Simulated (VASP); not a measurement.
# ZrSc (P-6m2) in VASP: single point with PBEsol

Aim: the single point of ZrSc with PBEsol.

Program: VASP 6.6.1. These are calculated values, not measurements. Logs are shortened: lines on timing, memory, paths and dates and some standing lists are left out, and cuts for length are marked.

## Step 1: The cell of the first run

The structure is hexagonal, space group P-6m2 (No. 187). Conventional cell: a = 3.283 Å, b = 3.283 Å, c = 5.155 Å, α = 90.00°, β = 90.00°, γ = 120.00°. Within 4.2 Å of Zr (site symmetry -6m2) lie 6 Sc at 3.20 Å and 6 Zr at 3.28 Å. Within 4.2 Å of Sc (site symmetry -6m2) lie 6 Zr at 3.20 Å and 6 Sc at 3.28 Å.

## Step 2: Single point, PBEsol

Input file INCAR:

```
SYSTEM = ZrSc
ALGO = Normal
EDIFF = 1E-6
ENCUT = 520
GGA = PS
ISIF = 2
ISMEAR = -1
LASPH = .True.
LCHARG = .False.
LREAL = .False.
LWAVE = .False.
NBANDS = 18
NELM = 80
PREC = Accurate
SIGMA = 0.05
```

Input file KPOINTS:

```
k-points
0
Gamma
  8 8 5
  0 0 0
```

Input file POSCAR:

```
ZrSc
1.0
    3.2828460000      0.0000000000      0.0000000000
   -1.6414230000      2.8430280000      0.0000000000
    0.0000000000      0.0000000000      5.1550050000
Zr Sc
1 1
Direct
    0.6666670000      0.3333330000      0.0000000000
    0.0000000000      0.0000000000      0.5000000000
```

Potentials or basis: VASP PAW PBE potentials, release 64 (Zr_sv, Sc_sv).

The run is started by

```
$ cat potpaw_PBE.64/Zr_sv/POTCAR potpaw_PBE.64/Sc_sv/POTCAR > POTCAR
$ mpirun -np 1 vasp_std > vasp.out
```

OUTCAR:

```text
SYSTEM = ZrSc
   EDIFF = 1E-6
   ENCUT = 520
   GGA = PS
   ISIF = 2
   ISMEAR = -1
   LASPH = .True.
   LREAL = .False.
   NELM = 80
   PREC = Accurate

 ion  position               nearest neighbor table
   1  0.667  0.333  0.000-   2 3.20   2 3.20   2 3.20   2 3.20   2 3.20   2 3.20
   2  0.000  0.000  0.500-   1 3.20   1 3.20   1 3.20   1 3.20   1 3.20   1 3.20

  LATTYP: Found a hexagonal cell.
 ALAT       =     3.2828460000
 C/A-ratio  =     1.5702853561

  Lattice vectors:

 A1 = (   3.2828460000,   0.0000000000,   0.0000000000)
 A2 = (  -1.6414230000,   2.8430280000,   0.0000000000)
 A3 = (   0.0000000000,   0.0000000000,   5.1550050000)

Analysis of symmetry for initial positions (statically):
=====================================================================
 Subroutine PRICEL returns:
 Original cell was already a primitive cell.

 Routine SETGRP: Setting up the symmetry group for a
 hexagonal supercell.

 Subroutine GETGRP returns: Found 12 space group operations
 (whereof 12 operations were pure point group operations)
 out of a pool of 24 trial point group operations.

The static configuration has the point symmetry D_3h.

Analysis of symmetry for dynamics (positions and initial velocities):
=====================================================================
 Subroutine PRICEL returns:
 Original cell was already a primitive cell.

 Routine SETGRP: Setting up the symmetry group for a
 hexagonal supercell.

 Subroutine GETGRP returns: Found 12 space group operations
 (whereof 12 operations were pure point group operations)
 out of a pool of 24 trial point group operations.

The dynamic configuration has the point symmetry D_3h.

 Subroutine INISYM returns: Found 12 space group operations
 (whereof 12 operations are pure point group operations),
 and found     1 'primitive' translations

----------------------------------------------------------------------------------------

                                     Primitive cell

  volume of cell :      48.1128

  direct lattice vectors                    reciprocal lattice vectors
     3.282846000  0.000000000  0.000000000     0.304613741  0.175868827  0.000000000
    -1.641423000  2.843028000  0.000000000     0.000000000  0.351737654  0.000000000
     0.000000000  0.000000000  5.155005000     0.000000000  0.000000000  0.193986233

  length of vectors
     3.282846000  3.282845972  5.155005000     0.351737651  0.351737654  0.193986233

  position of ions in fractional coordinates (direct lattice)
     0.666667000  0.333333000  0.000000000
     0.000000000  0.000000000  0.500000000

  ion indices of the primitive-cell ions
   primitive index   ion index
                 1           1
                 2           2

----------------------------------------------------------------------------------------

 KPOINTS: k-points

Automatic generation of k-mesh.
 Grid dimensions read from file:
 generate k-points for:    8    8    5

 Generating k-lattice:

  Cartesian coordinates                     Fractional coordinates (reciprocal lattice)
     0.038076718  0.021983603  0.000000000     0.125000000  0.000000000  0.000000000
     0.000000000  0.043967207  0.000000000     0.000000000  0.125000000  0.000000000
     0.000000000  0.000000000  0.038797247     0.000000000  0.000000000  0.200000000

  Length of vectors
     0.043967206  0.043967207  0.038797247

  Shift w.r.t. Gamma in fractional coordinates (k-lattice)
     0.000000000  0.000000000  0.000000000

 Subroutine IBZKPT returns following result:
 ===========================================

 Found     30 irreducible k-points:

 Following reciprocal coordinates:
            Coordinates               Weight
  0.000000  0.000000  0.000000      1.000000
  0.125000 -0.000000  0.000000      6.000000
  0.250000 -0.000000  0.000000      6.000000
  0.375000 -0.000000  0.000000      6.000000
  0.500000 -0.000000  0.000000      3.000000
  0.125000  0.125000  0.000000      6.000000
[... 16 lines left out ...]
  0.250000 -0.000000  0.400000     12.000000
  0.375000 -0.000000  0.400000     12.000000
 [... further k-points ...]
   k-points           NKPTS =     30   k-points in BZ     NKDIM =     30   number of bands    NBANDS=     18
   number of dos      NEDOS =    301   number of ions     NIONS =      2
   total plane-waves  NPLWV =  23040
   dimension x,y,z NGX =    24 NGY =   24 NGZ =   40
   dimension x,y,z NGXF=    48 NGYF=   48 NGZF=   80
   ions per type =               1   1
   NGX,Y,Z   is equivalent  to a cutoff of  12.15, 12.15, 12.90 a.u.
   NGXF,Y,Z  is equivalent  to a cutoff of  24.31, 24.31, 25.80 a.u.
 SYSTEM =  ZrSc
   PREC   = accura    normal or accurate (medium, high low for compatibility)
   ISTART =      0    job   : 0-new  1-cont  2-samecut
   ICHARG =      2    charge: 1-file 2-atom 10-const
   ISPIN  =      1    spin polarized calculation?
   LNONCOLLINEAR =      F non collinear calculations
   LSORBIT =      F    spin-orbit coupling
   LASPH  =      T    aspherical Exc in radial PAW
   ENCUT  =  520.0 eV  38.22 Ry    6.18 a.u.   6.10  6.10  9.58*2*pi/ulx,y,z
   NELM   =     80;   NELMIN=  2; NELMDL= -5     # of ELM steps
   EDIFF  = 0.1E-05   stopping-criterion for ELM
   LREAL  =      F    real-space projection
   EDIFFG = 0.1E-04   stopping-criterion for IOM
   NSW    =      0    number of steps for IOM
   IBRION =     -1    ionic relax: 0-MD 1-quasi-New 2-CG
   NFREE  =      0    steps in history (QN), initial steepest desc. (CG)
   ISIF   =      2    stress and relaxation
   ISYM   =      2    0-nonsym 1-usesym 2-fastsym
   POTIM  = 0.5000    time-step for ionic-motion
   TEBEG  =    0.0;   TEEND  =   0.0 temperature during run
   PSTRESS=    0.0 pullay stress
   NELECT =      23.0000    total number of electrons
   NUPDOWN=      -1.0000    fix difference up-down
   EMIN   =  10.00;   EMAX   =-10.00  energy-range for DOS
   EFERMI =   0.00;   METHOD = LEGACY
   ISMEAR =    -1;   SIGMA  =   0.05  broadening in eV -4-tet -1-fermi 0-gaus
   EFERMI_NEDOS =   21; number of points for ismear=-14 and -15
   IALGO  =     38    algorithm
   IMIX   =      4    mixing-type and parameters
     AMIX     =   0.40;   BMIX     =  1.00
     AMIX_MAG =   1.60;   BMIX_MAG =  1.00
  volume/ion in A,a.u.               =      24.06       162.34
  Fermi-wavevector in a.u.,A,eV,Ry     =   1.280061  2.418964 22.293896  1.638555
  Thomas-Fermi vector in A             =   2.412510
   LORBIT       =      0    0 simple, 1 ext, 2 COOP (PROOUT), +10 PAW based schemes
   GGA     = PS    functional components
   LHFCALC =     F    Hartree Fock is set to
   AEXX    =    0.0000 exact exchange contribution
   IVDW    =     0    specifies the selected vdW correction
   LEPSILON=     F    determine dielectric tensor
   LRPA    =     F    only Hartree local field effects (RPA)
 non-spin polarized calculation
  energy-cutoff  :      520.00
  volume of cell :       48.11
 maximum number of plane-waves:      1312
   NGX = 13   NGY = 13   NGZ = 19

 number of electron      23.0000001 magnetization

 Free energy of the ion-electron system (eV)
  ---------------------------------------------------
  ext. energy  EPLUGINS =         0.00000000
  ---------------------------------------------------
  free energy    TOTEN  =       -15.66337290 eV

  energy without entropy =      -15.63407801  energy(sigma->0) =      -15.64872546

 E-fermi :   6.0208     XC(G=0): -10.5787

 val. band max:        5.9983038945   @ k =   0.2500  -0.0000   0.0000
 cond. band min:       6.0217002747   @ k =   0.2500   0.2500   0.4000
 fundamental gap:      0.0233963802
 Fermi energy:         6.0208361830

 k-point     1 :       0.0000    0.0000    0.0000
  band No.  band energies     occupation
      1     -43.0542      2.00000
      2     -42.5875      2.00000
      3     -21.8829      2.00000
      4     -21.6195      2.00000
      5     -21.6195      2.00000
      6     -20.6068      2.00000
[... 10 lines left out ...]
     17       8.3170      0.00000
     18       8.3170      0.00000

 k-point     2 :       0.1250   -0.0000    0.0000
  band No.  band energies     occupation
      1     -43.0478      2.00000
      2     -42.5783      2.00000
      3     -21.8654      2.00000
      4     -21.6634      2.00000
      5     -21.6301      2.00000
      6     -20.6067      2.00000
[... 10 lines left out ...]
     17       8.0806      0.00000
     18       8.2556      0.00000

 k-point     3 :       0.2500   -0.0000    0.0000
  band No.  band energies     occupation
      1     -43.0325      2.00000
      2     -42.5558      2.00000
      3     -21.8227      2.00000
      4     -21.7683      2.00000
      5     -21.6558      2.00000
      6     -20.6068      2.00000
[... 10 lines left out ...]
     17       8.7521      0.00000
     18       8.9868      0.00000

 k-point     4 :       0.3750   -0.0000    0.0000
  band No.  band energies     occupation
      1     -43.0171      2.00000
      2     -42.5332      2.00000
      3     -21.8719      2.00000
      4     -21.7792      2.00000
      5     -21.6813      2.00000
      6     -20.8074      2.00000
[... 10 lines left out ...]
     17       9.8247      0.00000
     18      10.1976      0.00000

 k-point     5 :       0.5000   -0.0000    0.0000
  band No.  band energies     occupation
      1     -43.0108      2.00000
      2     -42.5237      2.00000
      3     -21.9144      2.00000
      4     -21.7610      2.00000
      5     -21.6918      2.00000
      6     -20.8893      2.00000
[... 10 lines left out ...]
     17      10.6574      0.00000
     18      10.9926      0.00000

 k-point     6 :       0.1250    0.1250    0.0000
  band No.  band energies     occupation
      1     -43.0369      2.00000
      2     -42.5624      2.00000
      3     -21.8353      2.00000
      4     -21.7327      2.00000
      5     -21.6534      2.00000
      6     -20.6067      2.00000
[... 10 lines left out ...]
     17       8.3859      0.00000
     18       8.8777      0.00000

 k-point     7 :       0.2500    0.1250    0.0000
  band No.  band energies     occupation
      1     -43.0216      2.00000
      2     -42.5398      2.00000
      3     -21.8261      2.00000
      4     -21.7921      2.00000
      5     -21.6900      2.00000
      6     -20.7178      2.00000
[... 10 lines left out ...]
     17       9.3531      0.00000
     18      10.0434      0.00000

 k-point     8 :       0.3750    0.1250    0.0000
  band No.  band energies     occupation
      1     -43.0108      2.00000
      2     -42.5237      2.00000
      3     -21.8914      2.00000
      4     -21.7611      2.00000
      5     -21.7159      2.00000
      6     -20.8436      2.00000
[... 10 lines left out ...]
     17      10.1532      0.00000
     18      10.5028      0.00000
[... 229 lines left out ...]
     17       9.7914      0.00000
     18      10.3183      0.00000

 k-point    20 :       0.3750    0.2500    0.2000
  band No.  band energies     occupation
      1     -43.0063      2.00000
      2     -42.5171      2.00000
      3     -21.8679      2.00000
      4     -21.7861      2.00000
      5     -21.7602      2.00000
      6     -20.7751      2.00000
[... 10 lines left out ...]
     17       9.8682      0.00000
     18      10.2740      0.00000

 k-point    21 :       0.0000    0.0000    0.4000
  band No.  band energies     occupation
      1     -43.0489      2.00000
      2     -42.5932      2.00000
      3     -21.8050      2.00000
      4     -21.6180      2.00000
      5     -21.6180      2.00000
      6     -20.7005      2.00000
[... 10 lines left out ...]
     17       9.3484      0.00000
     18       9.3484      0.00000

 k-point    22 :       0.1250   -0.0000    0.4000
  band No.  band energies     occupation
      1     -43.0433      2.00000
      2     -42.5832      2.00000
      3     -21.8011      2.00000
      4     -21.6666      2.00000
      5     -21.6282      2.00000
      6     -20.6830      2.00000
[... 10 lines left out ...]
     17       9.2884      0.00000
     18       9.3722      0.00000

 k-point    23 :       0.2500   -0.0000    0.4000
  band No.  band energies     occupation
      1     -43.0296      2.00000
      2     -42.5589      2.00000
      3     -21.7976      2.00000
      4     -21.7755      2.00000
      5     -21.6528      2.00000
      6     -20.6453      2.00000
[... 10 lines left out ...]
     17       9.3840      0.00000
     18       9.5637      0.00000

 k-point    24 :       0.3750   -0.0000    0.4000
  band No.  band energies     occupation
      1     -43.0159      2.00000
      2     -42.5344      2.00000
      3     -21.8911      2.00000
      4     -21.7866      2.00000
      5     -21.6773      2.00000
      6     -20.7792      2.00000
[... 10 lines left out ...]
     17       9.8441      0.00000
     18      10.0121      0.00000

 [... further k-points ...]
[... 5 lines left out ...]
  --------------------------------------------------------------------------------------
  -------------------------------------------------------------------------------------
  Total       -1.1174443     -1.1174443     -1.0786219      0.0000000      0.0000000      0.0000000
  in kB      -37.2113764    -37.2113755    -35.9185721      0.0000000      0.0000000      0.0000000
  external PRESSURE =     -36.7804413 kB  Pullay stress =       0.0000000 kB

 VOLUME and BASIS-vectors are now :
 -----------------------------------------------------------------------------
  energy-cutoff  :      520.00
  volume of cell :       48.11
      direct lattice vectors                 reciprocal lattice vectors
     3.282846000  0.000000000  0.000000000     0.304613741  0.175868827  0.000000000
    -1.641423000  2.843028000  0.000000000     0.000000000  0.351737654  0.000000000
     0.000000000  0.000000000  5.155005000     0.000000000  0.000000000  0.193986233

 POSITION                                       TOTAL-FORCE (eV/Angst)
 -----------------------------------------------------------------------------------
      1.64142      0.94768      0.00000        -0.000000      0.000000      0.000000
      0.00000      0.00000      2.57750         0.000000     -0.000000      0.000000
 -----------------------------------------------------------------------------------
    total drift:                               -0.002964      0.001712      0.000000

  FREE ENERGIE OF THE ION-ELECTRON SYSTEM (eV)
  ---------------------------------------------------
  free  energy   TOTEN  =       -15.6633729013 eV

  energy  without entropy=      -15.6340780131  energy(sigma->0) =      -15.64872546
```

It took 37 s on 1 thread of Intel Xeon 8259CL, shared host; peak memory 0.17 GiB.

What came out:

* Free energy: -15.6634 eV
* Pressure: -3.7 GPa
* Band gap on the k mesh: zero (an odd number of electrons rules out a gap without spin polarisation)

Stress tensor (GPa, compression positive):
```
-3.72  0.00  0.00
 0.00 -3.72  0.00
 0.00  0.00 -3.59
```

Levels at points of the mesh, in eV from the Fermi level:
| k point | band 7 | band 8 | band 9 | band 10 | band 11 | band 12 | band 13 | band 14 | band 15 | band 16 |
| --- | --- | --- | --- | --- | --- | --- | --- | --- | --- | --- |
| (0.00, 0.00, 0.00) | -26.33 | -26.33 | -5.31 | -2.29 | 0.97 | 1.23 | 1.23 | 1.63 | 1.98 | 1.98 |
| (0.50, 0.00, 0.00) | -26.63 | -26.46 | -2.21 | -1.46 | -1.38 | -0.29 | 1.04 | 1.21 | 1.82 | 3.98 |

Caveat: the cell stands under tension; the PAW data sets were made with another functional, which shifts forces and pressure a little.
